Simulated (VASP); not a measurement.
A run of VASP 6.6.1 is set up as follows.

INCAR

```
  PREC = Accurate
  ENCUT = 520
  EDIFF = 1E-7
  ISMEAR = -1
  SIGMA = 0.01
  LREAL = F
  LASPH = T
  NELM = 100
  ALGO = Normal
  ISIF = 2
  LWAVE = F
  LCHARG = F
  GGA = PE
  NBANDS = 38
```

Contents of KPOINTS:

```
Automatic mesh
0
Gamma
  3 3 2
```

POSCAR

```
Ba3ZnN2O
1.0
    4.1699100000      0.0158800000     -0.0175200000
    0.0158800000      4.2044600000     -0.0644900000
   -0.0392400000     -0.1444300000      9.2930600000
Ba Zn N O
3 1 2 1
Direct
    0.0081000000      0.0025100000      0.2182900000
    0.0080200000      0.9925100000      0.7895300000
    0.4936100000      0.4666600000      0.5043600000
    0.5049000000      0.5157400000      0.9985000000
    0.4860900000      0.5032500000      0.8011900000
    0.4977300000      0.5069500000      0.1988200000
    0.0038800000      0.9926100000      0.4994500000
```

Potentials or basis: VASP PAW PBE potentials, release 64 (Ba_sv, Zn, N, O).

The run is started by

```sh
$ cat potpaw_PBE.64/Ba_sv/POTCAR potpaw_PBE.64/Zn/POTCAR potpaw_PBE.64/N/POTCAR potpaw_PBE.64/O/POTCAR > POTCAR
$ mpirun -np 1 vasp_std > vasp.out
```

What does it give for the largest force?

0.650 eV/Å.

Predict the pressure.

-0.9 GPa.

Forces in eV/Å, atoms in the order of the input:
```
Ba  -0.073 -0.168  0.212
Ba  -0.031  0.047 -0.350
Ba   0.063  0.156 -0.070
Zn  -0.122 -0.235  0.594
N    0.066  0.063 -0.275
N    0.062  0.039 -0.297
O    0.036  0.097  0.186
```

Caveat: the k mesh is coarse (spacing up to 0.50 Å⁻¹), so the values aren't converged.

Timing: the PBE single point behind this (7 atoms in its input) took 49 s on one MPI rank of AMD EPYC 9R45 (Zen 5). The host was shared with other jobs, which can slow a run.
